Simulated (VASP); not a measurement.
# Nb3Ir (Pm-3n) in VASP: relaxation of cell and atoms with r2SCAN

Aim: the relaxation of cell and atoms of Nb3Ir with r2SCAN.

Program: VASP 6.6.1. These are calculated values, not measurements. Logs are shortened: lines on timing, memory, paths and dates and some standing lists are left out, and cuts for length are marked.

### Step 1. The cell of the first run

Symmetry: Pm-3n, No. 223, cubic system. The conventional cell has a = 5.134 Å, b = 5.134 Å, c = 5.134 Å, α = 90.00°, β = 90.00°, γ = 90.00°. Nb (site symmetry -4m2) has 10 Nb at 2.57 to 3.14 Å and 4 Ir at 2.87 Å within 3.4 Å. Within 3.8 Å of Ir (site symmetry m-3) lie 12 Nb at 2.87 Å.

### Step 2. Relaxation of cell and atoms, r2SCAN

File POSCAR:

```
Nb3Ir
1.0
    5.1340000000      0.0000000000      0.0000000000
    0.0000000000      5.1340000000      0.0000000000
    0.0000000000      0.0000000000      5.1340000000
Nb Ir
6 2
Direct
    0.2500000000      0.0000000000      0.5000000000
    0.5000000000      0.7500000000      0.0000000000
    0.7500000000      0.0000000000      0.5000000000
    0.5000000000      0.2500000000      0.0000000000
    0.0000000000      0.5000000000      0.7500000000
    0.0000000000      0.5000000000      0.2500000000
    0.0000000000      0.0000000000      0.0000000000
    0.5000000000      0.5000000000      0.5000000000
```

File INCAR.step1:

```
SYSTEM = Nb3Ir
ALGO = Normal ; EDIFF = 1E-4
ENCUT = 600 ; GGA = PE
ISMEAR = -1 ; KPAR = 4
LASPH = .True. ; LCHARG = .False.
LREAL = .False. ; LWAVE = .True.
NELM = 60 ; PREC = Accurate
SIGMA = 0.1
```

File INCAR.step2:

```
SYSTEM = Nb3Ir
ALGO = Normal ; EDIFF = 1E-6
EDIFFG = -0.01 ; ENCUT = 600
IBRION = 2 ; ISIF = 3
ISMEAR = -1 ; ISTART = 1
KPAR = 4 ; LASPH = .True.
LCHARG = .False. ; LMIXTAU = .True.
LREAL = .False. ; LWAVE = .False.
METAGGA = R2SCAN ; NELM = 60
NSW = 80 ; PREC = Accurate
SIGMA = 0.1
```

File KPOINTS:

```
k-points
0
Gamma
  6 6 6
  0 0 0
```

Potentials or basis: VASP PAW PBE potentials, release 64 (Nb_sv, Ir).

On the command line:

```bash
> cat potpaw_PBE.64/Nb_sv/POTCAR potpaw_PBE.64/Ir/POTCAR > POTCAR
> cp INCAR.step1 INCAR
> mpirun -np 4 vasp_std > vasp.out
> cp INCAR.step2 INCAR
> mpirun -np 4 vasp_std > vasp.out
```

OUTCAR:

```text
SYSTEM = Nb3Ir
   EDIFF = 1E-6
   EDIFFG = -0.01
   ENCUT = 600
   IBRION = 2
   ISIF = 3
   ISMEAR = -1
   ISTART = 1
   LASPH = .True.
   LREAL = .False.
   METAGGA = R2SCAN
   NELM = 60
   NSW = 80
   PREC = Accurate

 ion  position               nearest neighbor table
   1  0.250  0.000  0.500-   3 2.57   3 2.57   8 2.87   7 2.87   8 2.87   7 2.87
   2  0.500  0.750  0.000-   4 2.57   4 2.57   8 2.87   8 2.87   7 2.87   7 2.87
   3  0.750  0.000  0.500-   1 2.57   1 2.57   8 2.87   7 2.87   8 2.87   7 2.87
   4  0.500  0.250  0.000-   2 2.57   2 2.57   8 2.87   8 2.87   7 2.87   7 2.87
   5  0.000  0.500  0.750-   6 2.57   6 2.57   8 2.87   7 2.87   7 2.87   8 2.87
   6  0.000  0.500  0.250-   5 2.57   5 2.57   8 2.87   7 2.87   7 2.87   8 2.87
   7  0.000  0.000  0.000-   1 2.87   2 2.87   3 2.87   4 2.87   5 2.87   6 2.87   1 2.87   3 2.87
                             5 2.87   6 2.87   2 2.87   4 2.87
   8  0.500  0.500  0.500-   1 2.87   2 2.87   3 2.87   4 2.87   5 2.87   6 2.87   2 2.87   4 2.87
                             1 2.87   3 2.87   5 2.87   6 2.87

  LATTYP: Found a simple cubic cell.
 ALAT       =     5.1340000000

  Lattice vectors:

 A1 = (   5.1340000000,   0.0000000000,   0.0000000000)
 A2 = (   0.0000000000,   5.1340000000,   0.0000000000)
 A3 = (   0.0000000000,   0.0000000000,   5.1340000000)

Analysis of symmetry for initial positions (statically):
=====================================================================
 Subroutine PRICEL returns:
 Original cell was already a primitive cell.

 Routine SETGRP: Setting up the symmetry group for a
 simple cubic supercell.

 Subroutine GETGRP returns: Found 48 space group operations
 (whereof 24 operations were pure point group operations)
 out of a pool of 48 trial point group operations.

The static configuration has the point symmetry T_h .
 The point group associated with its full space group is O_h .

Analysis of symmetry for dynamics (positions and initial velocities):
=====================================================================
 Subroutine PRICEL returns:
 Original cell was already a primitive cell.

 Routine SETGRP: Setting up the symmetry group for a
 simple cubic supercell.

 Subroutine GETGRP returns: Found 48 space group operations
 (whereof 24 operations were pure point group operations)
 out of a pool of 48 trial point group operations.

The dynamic configuration has the point symmetry T_h .
 The point group associated with its full space group is O_h .

 Subroutine INISYM returns: Found 48 space group operations
 (whereof 24 operations are pure point group operations),
 and found     1 'primitive' translations

----------------------------------------------------------------------------------------

                                     Primitive cell

  volume of cell :     135.3217

  direct lattice vectors                    reciprocal lattice vectors
     5.134000000  0.000000000  0.000000000     0.194779899  0.000000000  0.000000000
     0.000000000  5.134000000  0.000000000     0.000000000  0.194779899  0.000000000
     0.000000000  0.000000000  5.134000000     0.000000000  0.000000000  0.194779899

  length of vectors
     5.134000000  5.134000000  5.134000000     0.194779899  0.194779899  0.194779899

  position of ions in fractional coordinates (direct lattice)
     0.250000000  0.000000000  0.500000000
     0.500000000  0.750000000  0.000000000
     0.750000000  0.000000000  0.500000000
     0.500000000  0.250000000  0.000000000
     0.000000000  0.500000000  0.750000000
     0.000000000  0.500000000  0.250000000
     0.000000000  0.000000000  0.000000000
     0.500000000  0.500000000  0.500000000

  ion indices of the primitive-cell ions
   primitive index   ion index
                 1           1
                 2           2
                 3           3
                 4           4
                 5           5
                 6           6
                 7           7
                 8           8

----------------------------------------------------------------------------------------

 KPOINTS: k-points

Automatic generation of k-mesh.
 Grid dimensions read from file:
 generate k-points for:    6    6    6

 Generating k-lattice:

  Cartesian coordinates                     Fractional coordinates (reciprocal lattice)
     0.032463316  0.000000000  0.000000000     0.166666667  0.000000000  0.000000000
     0.000000000  0.032463316  0.000000000     0.000000000  0.166666667  0.000000000
     0.000000000  0.000000000  0.032463316     0.000000000  0.000000000  0.166666667

  Length of vectors
     0.032463316  0.032463316  0.032463316

  Shift w.r.t. Gamma in fractional coordinates (k-lattice)
     0.000000000  0.000000000  0.000000000

 Subroutine IBZKPT returns following result:
 ===========================================

 Found     20 irreducible k-points:

 Following reciprocal coordinates:
            Coordinates               Weight
  0.000000  0.000000  0.000000      1.000000
  0.166667  0.000000  0.000000      6.000000
  0.333333  0.000000  0.000000      6.000000
  0.500000  0.000000  0.000000      3.000000
  0.166667  0.166667  0.000000     12.000000
  0.333333  0.166667  0.000000     24.000000
[... 12 lines left out ...]
  0.500000  0.500000  0.333333      6.000000
  0.500000  0.500000  0.500000      1.000000
   k-points           NKPTS =     20   k-points in BZ     NKDIM =     20   number of bands    NBANDS=     57
   number of dos      NEDOS =    301   number of ions     NIONS =      8
   total plane-waves  NPLWV =  74088
   dimension x,y,z NGX =    42 NGY =   42 NGZ =   42
   dimension x,y,z NGXF=    84 NGYF=   84 NGZF=   84
   ions per type =               6   2
   NGX,Y,Z   is equivalent  to a cutoff of  13.60, 13.60, 13.60 a.u.
   NGXF,Y,Z  is equivalent  to a cutoff of  27.20, 27.20, 27.20 a.u.
 SYSTEM =  Nb3Ir
   PREC   = accura    normal or accurate (medium, high low for compatibility)
   ISTART =      1    job   : 0-new  1-cont  2-samecut
   ICHARG =      0    charge: 1-file 2-atom 10-const
   ISPIN  =      1    spin polarized calculation?
   LNONCOLLINEAR =      F non collinear calculations
   LSORBIT =      F    spin-orbit coupling
   LASPH  =      T    aspherical Exc in radial PAW
   ENCUT  =  600.0 eV  44.10 Ry    6.64 a.u.  10.25 10.25 10.25*2*pi/ulx,y,z
   NELM   =     60;   NELMIN=  2; NELMDL=  0     # of ELM steps
   EDIFF  = 0.1E-05   stopping-criterion for ELM
   LREAL  =      F    real-space projection
   EDIFFG = -.1E-01   stopping-criterion for IOM
   NSW    =     80    number of steps for IOM
   IBRION =      2    ionic relax: 0-MD 1-quasi-New 2-CG
   NFREE  =      1    steps in history (QN), initial steepest desc. (CG)
   ISIF   =      3    stress and relaxation
   ISYM   =      2    0-nonsym 1-usesym 2-fastsym
   POTIM  = 0.5000    time-step for ionic-motion
   TEBEG  =    0.0;   TEEND  =   0.0 temperature during run
   PSTRESS=    0.0 pullay stress
   NELECT =      96.0000    total number of electrons
   NUPDOWN=      -1.0000    fix difference up-down
   EMIN   =  10.00;   EMAX   =-10.00  energy-range for DOS
   EFERMI =   0.00;   METHOD = LEGACY
   ISMEAR =    -1;   SIGMA  =   0.10  broadening in eV -4-tet -1-fermi 0-gaus
   EFERMI_NEDOS =   21; number of points for ismear=-14 and -15
   IALGO  =     38    algorithm
   IMIX   =      4    mixing-type and parameters
     AMIX     =   0.40;   BMIX     =  1.00
     AMIX_MAG =   1.60;   BMIX_MAG =  1.00
  volume/ion in A,a.u.               =      16.92       114.15
  Fermi-wavevector in a.u.,A,eV,Ry     =   1.460078  2.759147 29.005276  2.131828
  Thomas-Fermi vector in A             =   2.576570
   LORBIT       =      0    0 simple, 1 ext, 2 COOP (PROOUT), +10 PAW based schemes
   METAGGA = R2SCAN    functional components
   LHFCALC =     F    Hartree Fock is set to
   AEXX    =    0.0000 exact exchange contribution
   IVDW    =     0    specifies the selected vdW correction
   LEPSILON=     F    determine dielectric tensor
   LRPA    =     F    only Hartree local field effects (RPA)
 conjugate gradient relaxation of ions
 non-spin polarized calculation
  energy-cutoff  :      600.00
  volume of cell :      135.32
 maximum number of plane-waves:      4632
 NGX is ok and might be reduce to    42
   NGX = 21   NGY = 21   NGZ = 21

--------------------------------------- Ionic step        1  -------------------------------------------

 number of electron      95.9999996 magnetization

 Free energy of the ion-electron system (eV)
  ---------------------------------------------------
  ext. energy  EPLUGINS =         0.00000000
  ---------------------------------------------------
  free energy    TOTEN  =      -257.88805882 eV

  energy without entropy =     -257.74065748  energy(sigma->0) =     -257.81435815

------------------------ aborting loop because EDIFF is reached ----------------------------------------

  FORCE on cell =-STRESS in cart. coord.  units (eV):
  Direction    XX          YY          ZZ          XY          YZ          ZX
  --------------------------------------------------------------------------------------
  -------------------------------------------------------------------------------------
  Total        1.6021417      1.6021417      1.6021417     -0.0000000     -0.0000000     -0.0000000
  in kB       18.9689769     18.9689769     18.9689769     -0.0000000     -0.0000000     -0.0000000
  external PRESSURE =      18.9689769 kB  Pullay stress =       0.0000000 kB
[... 69 lines left out ...]
  energy  without entropy=     -257.7043600353  energy(sigma->0) =     -257.77806621

--------------------------------------- Ionic step        3  -------------------------------------------

 number of electron      95.9999998 magnetization

 Free energy of the ion-electron system (eV)
  ---------------------------------------------------
  ext. energy  EPLUGINS =         0.00000000
  ---------------------------------------------------
  free energy    TOTEN  =      -257.89441255 eV

  energy without entropy =     -257.74698942  energy(sigma->0) =     -257.82070098

 E-fermi :  11.2010     XC(G=0): -13.9768

 val. band max:       11.1947581542   @ k =   0.5000   0.1667   0.1667
 cond. band min:      11.2177479516   @ k =   0.3333   0.0000   0.0000
 fundamental gap:      0.0229897974
 Fermi energy:        11.2009808439

 k-point     1 :       0.0000    0.0000    0.0000
  band No.  band energies     occupation
      1     -45.6123      2.00000
      2     -45.5031      2.00000
      3     -45.5031      2.00000
      4     -45.1948      2.00000
      5     -45.1948      2.00000
      6     -45.1948      2.00000
[... 1224 lines left out ...]
  FREE ENERGIE OF THE ION-ELECTRON SYSTEM (eV)
  ---------------------------------------------------
  free  energy   TOTEN  =      -257.8944125496 eV

  energy  without entropy=     -257.7469894173  energy(sigma->0) =     -257.82070098

 reached required accuracy - stopping structural energy minimisation
```

Wall time 19 min (4 MPI ranks of Oxide Virtual Turin-like, shared host); peak memory 0.38 GiB.

What came out:

| Item | Value |
| --- | --- |
| Free energy | -257.8944 eV |
| Relaxed volume | 17.05 Å³/atom |
| Relaxed cell | a = 5.148 Å, b = 5.148 Å, c = 5.148 Å, α = 90.00°, β = 90.00°, γ = 90.00° |
| Space group after relaxing (to 0.1 Å) | Pm-3n (No. 223) |
| Energy gained by relaxing | 0.8 meV/atom |
| Ionic steps | 3 |
| Pressure after relaxing | 0.0 GPa |
| Band gap on the k mesh | zero (bands 48 and 49 overlap by 1.56 eV) |

Step by step:
```
step  energy change (eV)  largest force (eV/Å)  pressure (GPa)  volume (Å³)
   1              0.0000                0.0000            1.90       135.32
   2              0.0363                0.0000           -4.66       139.28
   3             -0.0064                0.0000            0.01       136.41
```

Final structure:
```cif
data_structure
_symmetry_space_group_name_H-M 'P 1'
_symmetry_Int_Tables_number 1
_cell_length_a 5.1478
_cell_length_b 5.1478
_cell_length_c 5.1478
_cell_angle_alpha 90.000
_cell_angle_beta 90.000
_cell_angle_gamma 90.000
_cell_volume 136.41
loop_
_atom_site_label
_atom_site_type_symbol
_atom_site_fract_x
_atom_site_fract_y
_atom_site_fract_z
_atom_site_occupancy
Nb1 Nb 0.25000 0.00000 0.50000 1
Nb2 Nb 0.50000 0.75000 0.00000 1
Nb3 Nb 0.75000 0.00000 0.50000 1
Nb4 Nb 0.50000 0.25000 0.00000 1
Nb5 Nb 0.00000 0.50000 0.75000 1
Nb6 Nb 0.00000 0.50000 0.25000 1
Ir1 Ir 0.00000 0.00000 0.00000 1
Ir2 Ir 0.50000 0.50000 0.50000 1
```

Levels at points of the mesh, in eV from the Fermi level:
```
           k point  band 46  band 47  band 48  band 49  band 50  band 51
(0.00, 0.00, 0.00)    -1.47    -1.05    -1.05    -1.05     0.63     0.63
(0.50, 0.00, 0.00)    -0.54    -0.38    -0.38     0.25     0.25     0.45
(0.50, 0.50, 0.00)    -0.21    -0.21    -0.02    -0.02     0.93     1.16
(0.50, 0.50, 0.50)    -0.78    -0.78    -0.78     1.28     1.28     1.28
```

Caveat: the PAW data sets were made with another functional, which shifts forces and pressure a little; spin-orbit coupling is left out, which moves the levels of the heavy elements. Zero-point motion and thermal expansion aren't in these numbers.

The gap in the log of VASP goes by the Fermi energy; the results here count the filled bands.